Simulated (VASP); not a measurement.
# LaBRh3 (Pm-3m) in VASP: single point with r2SCAN

Aim: the single point of LaBRh3 with r2SCAN.

Everything below comes from runs of VASP 6.6.1. Logs are shortened: lines on timing, memory, paths and dates and some standing lists are left out, and cuts for length are marked.

**1. The cell of the first run**

It takes space group Pm-3m (No. 221, cubic). Conventional cell: a = 4.242 Å, b = 4.242 Å, c = 4.242 Å, α = 90.00°, β = 90.00°, γ = 90.00°. Within 3.9 Å of La (site symmetry m-3m) lie 12 Rh at 3.00 Å and 8 B at 3.67 Å. B (site symmetry m-3m) has 6 Rh at 2.12 Å within 2.8 Å. Within 2.8 Å of Rh (site symmetry 4/mmm) lie 2 B at 2.12 Å.

**2. Single point, r2SCAN**

POSCAR

```
LaBRh3
1.0
    4.2420000000      0.0000000000      0.0000000000
    0.0000000000      4.2420000000      0.0000000000
    0.0000000000      0.0000000000      4.2420000000
La B Rh
1 1 3
Direct
    0.0000000000      0.0000000000      0.0000000000
    0.5000000000      0.5000000000      0.5000000000
    0.0000000000      0.5000000000      0.5000000000
    0.5000000000      0.0000000000      0.5000000000
    0.5000000000      0.5000000000      0.0000000000
```

INCAR.step1

```
PREC = Accurate ; ENCUT = 520
ISMEAR = 0 ; SIGMA = 0.05
LREAL = F ; LASPH = T
NELM = 100 ; NBANDS = 38
GGA = PE ; ALGO = Normal
EDIFF = 1E-4 ; LWAVE = T
LCHARG = F
```

INCAR.step2

```
PREC = Accurate ; ENCUT = 520
EDIFF = 1E-7 ; ISMEAR = 0
SIGMA = 0.05 ; LREAL = F
LASPH = T ; NELM = 100
ALGO = Normal ; ISIF = 2
LWAVE = F ; LCHARG = F
METAGGA = R2SCAN ; LMIXTAU = T
NBANDS = 38 ; ISTART = 1
```

KPOINTS

```
regular mesh
0
Gamma
  8 8 8
```

Potentials or basis: VASP PAW PBE potentials, release 64 (La, B, Rh_pv).

On the command line:

```
cat potpaw_PBE.64/La/POTCAR potpaw_PBE.64/B/POTCAR potpaw_PBE.64/Rh_pv/POTCAR > POTCAR
cp INCAR.step1 INCAR
mpirun -np 1 vasp_std > vasp.out
cp INCAR.step2 INCAR
mpirun -np 1 vasp_std > vasp.out
```

OUTCAR:

```text
PREC = Accurate
   ENCUT = 520
   EDIFF = 1E-7
   ISMEAR = 0
   LREAL = F
   LASPH = T
   NELM = 100
   ISIF = 2
   METAGGA = R2SCAN
   ISTART = 1

 ion  position               nearest neighbor table
   1  0.000  0.000  0.000-   3 3.00   4 3.00   5 3.00   3 3.00   4 3.00   3 3.00   5 3.00   3 3.00
                             4 3.00   5 3.00   4 3.00   5 3.00
   2  0.500  0.500  0.500-   3 2.12   4 2.12   5 2.12   5 2.12   4 2.12   3 2.12
   3  0.000  0.500  0.500-   2 2.12   2 2.12   4 3.00   5 3.00   1 3.00   5 3.00   1 3.00   4 3.00
                             1 3.00   1 3.00   4 3.00   5 3.00   5 3.00   4 3.00
   4  0.500  0.000  0.500-   2 2.12   2 2.12   3 3.00   5 3.00   1 3.00   5 3.00   1 3.00   3 3.00
                             5 3.00   5 3.00   1 3.00   3 3.00   1 3.00   3 3.00
   5  0.500  0.500  0.000-   2 2.12   2 2.12   3 3.00   4 3.00   1 3.00   3 3.00   4 3.00   1 3.00
                             4 3.00   4 3.00   1 3.00   3 3.00   3 3.00   1 3.00

  LATTYP: Found a simple cubic cell.
 ALAT       =     4.2420000000

  Lattice vectors:

 A1 = (   4.2420000000,   0.0000000000,   0.0000000000)
 A2 = (   0.0000000000,   4.2420000000,   0.0000000000)
 A3 = (   0.0000000000,   0.0000000000,   4.2420000000)

Analysis of symmetry for initial positions (statically):
=====================================================================
 Subroutine PRICEL returns:
 Original cell was already a primitive cell.

 Routine SETGRP: Setting up the symmetry group for a
 simple cubic supercell.

 Subroutine GETGRP returns: Found 48 space group operations
 (whereof 48 operations were pure point group operations)
 out of a pool of 48 trial point group operations.

The static configuration has the point symmetry O_h .

Analysis of symmetry for dynamics (positions and initial velocities):
=====================================================================
 Subroutine PRICEL returns:
 Original cell was already a primitive cell.

 Routine SETGRP: Setting up the symmetry group for a
 simple cubic supercell.

 Subroutine GETGRP returns: Found 48 space group operations
 (whereof 48 operations were pure point group operations)
 out of a pool of 48 trial point group operations.

The dynamic configuration has the point symmetry O_h .

 Subroutine INISYM returns: Found 48 space group operations
 (whereof 48 operations are pure point group operations),
 and found     1 'primitive' translations

----------------------------------------------------------------------------------------

                                     Primitive cell

  volume of cell :      76.3329

  direct lattice vectors                    reciprocal lattice vectors
     4.242000000  0.000000000  0.000000000     0.235737860  0.000000000  0.000000000
     0.000000000  4.242000000  0.000000000     0.000000000  0.235737860  0.000000000
     0.000000000  0.000000000  4.242000000     0.000000000  0.000000000  0.235737860

  length of vectors
     4.242000000  4.242000000  4.242000000     0.235737860  0.235737860  0.235737860

  position of ions in fractional coordinates (direct lattice)
     0.000000000  0.000000000  0.000000000
     0.500000000  0.500000000  0.500000000
     0.000000000  0.500000000  0.500000000
     0.500000000  0.000000000  0.500000000
     0.500000000  0.500000000  0.000000000

  ion indices of the primitive-cell ions
   primitive index   ion index
                 1           1
                 2           2
                 3           3
                 4           4
                 5           5

----------------------------------------------------------------------------------------

 KPOINTS: regular mesh

Automatic generation of k-mesh.
 Grid dimensions read from file:
 generate k-points for:    8    8    8

 Generating k-lattice:

  Cartesian coordinates                     Fractional coordinates (reciprocal lattice)
     0.029467232  0.000000000  0.000000000     0.125000000  0.000000000  0.000000000
     0.000000000  0.029467232  0.000000000     0.000000000  0.125000000  0.000000000
     0.000000000  0.000000000  0.029467232     0.000000000  0.000000000  0.125000000

  Length of vectors
     0.029467232  0.029467232  0.029467232

  Shift w.r.t. Gamma in fractional coordinates (k-lattice)
     0.000000000  0.000000000  0.000000000

 Subroutine IBZKPT returns following result:
 ===========================================

 Found     35 irreducible k-points:

 Following reciprocal coordinates:
            Coordinates               Weight
  0.000000  0.000000  0.000000      1.000000
  0.125000  0.000000  0.000000      6.000000
  0.250000  0.000000  0.000000      6.000000
  0.375000  0.000000  0.000000      6.000000
  0.500000  0.000000  0.000000      3.000000
  0.125000  0.125000  0.000000     12.000000
[... 16 lines left out ...]
  0.375000  0.375000  0.125000     24.000000
  0.500000  0.375000  0.125000     24.000000
 [... further k-points ...]
   k-points           NKPTS =     35   k-points in BZ     NKDIM =     35   number of bands    NBANDS=     38
   number of dos      NEDOS =    301   number of ions     NIONS =      5
   total plane-waves  NPLWV =  32768
   dimension x,y,z NGX =    32 NGY =   32 NGZ =   32
   dimension x,y,z NGXF=    64 NGYF=   64 NGZF=   64
   ions per type =               1   1   3
   NGX,Y,Z   is equivalent  to a cutoff of  12.54, 12.54, 12.54 a.u.
   NGXF,Y,Z  is equivalent  to a cutoff of  25.08, 25.08, 25.08 a.u.
 SYSTEM =  unknown system
   PREC   = accura    normal or accurate (medium, high low for compatibility)
   ISTART =      1    job   : 0-new  1-cont  2-samecut
   ICHARG =      0    charge: 1-file 2-atom 10-const
   ISPIN  =      1    spin polarized calculation?
   LNONCOLLINEAR =      F non collinear calculations
   LSORBIT =      F    spin-orbit coupling
   LASPH  =      T    aspherical Exc in radial PAW
   ENCUT  =  520.0 eV  38.22 Ry    6.18 a.u.   7.89  7.89  7.89*2*pi/ulx,y,z
   NELM   =    100;   NELMIN=  2; NELMDL=  0     # of ELM steps
   EDIFF  = 0.1E-06   stopping-criterion for ELM
   LREAL  =      F    real-space projection
   EDIFFG = 0.1E-05   stopping-criterion for IOM
   NSW    =      0    number of steps for IOM
   IBRION =     -1    ionic relax: 0-MD 1-quasi-New 2-CG
   NFREE  =      0    steps in history (QN), initial steepest desc. (CG)
   ISIF   =      2    stress and relaxation
   ISYM   =      2    0-nonsym 1-usesym 2-fastsym
   POTIM  = 0.5000    time-step for ionic-motion
   TEBEG  =    0.0;   TEEND  =   0.0 temperature during run
   PSTRESS=    0.0 pullay stress
   NELECT =      59.0000    total number of electrons
   NUPDOWN=      -1.0000    fix difference up-down
   EMIN   =  10.00;   EMAX   =-10.00  energy-range for DOS
   EFERMI =   0.00;   METHOD = LEGACY
   ISMEAR =     0;   SIGMA  =   0.05  broadening in eV -4-tet -1-fermi 0-gaus
   EFERMI_NEDOS =   21; number of points for ismear=-14 and -15
   IALGO  =     38    algorithm
   IMIX   =      4    mixing-type and parameters
     AMIX     =   0.40;   BMIX     =  1.00
     AMIX_MAG =   1.60;   BMIX_MAG =  1.00
  volume/ion in A,a.u.               =      15.27       103.02
  Fermi-wavevector in a.u.,A,eV,Ry     =   1.502409  2.839141 30.711516  2.257233
  Thomas-Fermi vector in A             =   2.613653
   LORBIT       =      0    0 simple, 1 ext, 2 COOP (PROOUT), +10 PAW based schemes
   METAGGA = R2SCAN    functional components
   LHFCALC =     F    Hartree Fock is set to
   AEXX    =    0.0000 exact exchange contribution
   IVDW    =     0    specifies the selected vdW correction
   LEPSILON=     F    determine dielectric tensor
   LRPA    =     F    only Hartree local field effects (RPA)
 non-spin polarized calculation
 Gauss-broadening in eV      SIGMA  =   0.05
  energy-cutoff  :      520.00
  volume of cell :       76.33
 maximum number of plane-waves:      2103
 NGX is ok and might be reduce to    32
   NGX = 15   NGY = 15   NGZ = 15

 number of electron      58.9999956 magnetization

 Free energy of the ion-electron system (eV)
  ---------------------------------------------------
  ext. energy  EPLUGINS =         0.00000000
  ---------------------------------------------------
  free energy    TOTEN  =      -113.18671269 eV

  energy without entropy =     -113.17950977  energy(sigma->0) =     -113.18311123

 E-fermi :  10.3816     XC(G=0): -13.5596

 val. band max:       10.3806003140   @ k =   0.3750   0.1250   0.0000
 cond. band min:      10.3905124407   @ k =   0.3750   0.2500   0.2500
 fundamental gap:      0.0099121267
 Fermi energy:        10.3815664755

 k-point     1 :       0.0000    0.0000    0.0000
  band No.  band energies     occupation
      1     -37.3028      2.00000
      2     -37.3028      2.00000
      3     -37.3028      2.00000
      4     -36.8577      2.00000
      5     -36.8577      2.00000
      6     -36.8577      2.00000
[... 30 lines left out ...]
     37      14.3480      0.00000
     38      14.3595      0.00000

 k-point     2 :       0.1250    0.0000    0.0000
  band No.  band energies     occupation
      1     -37.3013      2.00000
      2     -37.3013      2.00000
      3     -37.2999      2.00000
      4     -36.8612      2.00000
      5     -36.8582      2.00000
      6     -36.8582      2.00000
[... 30 lines left out ...]
     37      14.3489      0.00000
     38      14.4587      0.00000

 k-point     3 :       0.2500    0.0000    0.0000
  band No.  band energies     occupation
      1     -37.2977      2.00000
      2     -37.2977      2.00000
      3     -37.2927      2.00000
      4     -36.8698      2.00000
      5     -36.8603      2.00000
      6     -36.8603      2.00000
[... 30 lines left out ...]
     37      14.4214      0.00000
[... 781 lines left out ...]
 k-point    23 :       0.3750    0.3750    0.1250
  band No.  band energies     occupation
      1     -37.3771      2.00000
      2     -37.2646      2.00000
      3     -37.2093      2.00000
      4     -36.9336      2.00000
      5     -36.8920      2.00000
      6     -36.8912      2.00000
[... 30 lines left out ...]
     37      14.3893      0.00000
     38      14.4694      0.00000

 k-point    24 :       0.5000    0.3750    0.1250
  band No.  band energies     occupation
      1     -37.3826      2.00000
      2     -37.2631      2.00000
      3     -37.2020      2.00000
      4     -36.9393      2.00000
      5     -36.8954      2.00000
      6     -36.8916      2.00000
[... 30 lines left out ...]
     37      14.3951      0.00000
     38      14.4822      0.00000

 [... further k-points ...]

------------------------ aborting loop because EDIFF is reached ----------------------------------------

  FORCE on cell =-STRESS in cart. coord.  units (eV):
  Direction    XX          YY          ZZ          XY          YZ          ZX
  --------------------------------------------------------------------------------------
  -------------------------------------------------------------------------------------
  Total        1.0682492      1.0682492      1.0682492      0.0000000     -0.0000000     -0.0000000
  in kB       22.4218367     22.4218367     22.4218367      0.0000000     -0.0000000     -0.0000000
  external PRESSURE =      22.4218367 kB  Pullay stress =       0.0000000 kB

 VOLUME and BASIS-vectors are now :
 -----------------------------------------------------------------------------
  energy-cutoff  :      520.00
  volume of cell :       76.33
      direct lattice vectors                 reciprocal lattice vectors
     4.242000000  0.000000000  0.000000000     0.235737860  0.000000000  0.000000000
     0.000000000  4.242000000  0.000000000     0.000000000  0.235737860  0.000000000
     0.000000000  0.000000000  4.242000000     0.000000000  0.000000000  0.235737860

 POSITION                                       TOTAL-FORCE (eV/Angst)
 -----------------------------------------------------------------------------------
      0.00000      0.00000      0.00000         0.000000      0.000000      0.000000
      2.12100      2.12100      2.12100         0.000000      0.000000      0.000000
      0.00000      2.12100      2.12100         0.000000      0.000000      0.000000
      2.12100      0.00000      2.12100         0.000000      0.000000      0.000000
      2.12100      2.12100      0.00000         0.000000      0.000000      0.000000
 -----------------------------------------------------------------------------------
    total drift:                                0.000000     -0.000000     -0.000000

  FREE ENERGIE OF THE ION-ELECTRON SYSTEM (eV)
  ---------------------------------------------------
  free  energy   TOTEN  =      -113.1867126942 eV

  energy  without entropy=     -113.1795097686  energy(sigma->0) =     -113.18311123
```

Run time: 13 min. Hardware: 1 thread of AMD EPYC, shared host; peak memory 0.23 GiB.

What came out:

| Quantity | Value |
| --- | --- |
| Free energy | -113.1867 eV |
| Pressure | 2.2 GPa |
| Band gap on the k mesh | zero (an odd number of electrons rules out a gap without spin polarisation) |

Caveat: the PAW data sets were made with another functional, which shifts forces and pressure a little; spin-orbit coupling is left out, which moves the levels of the heavy elements.
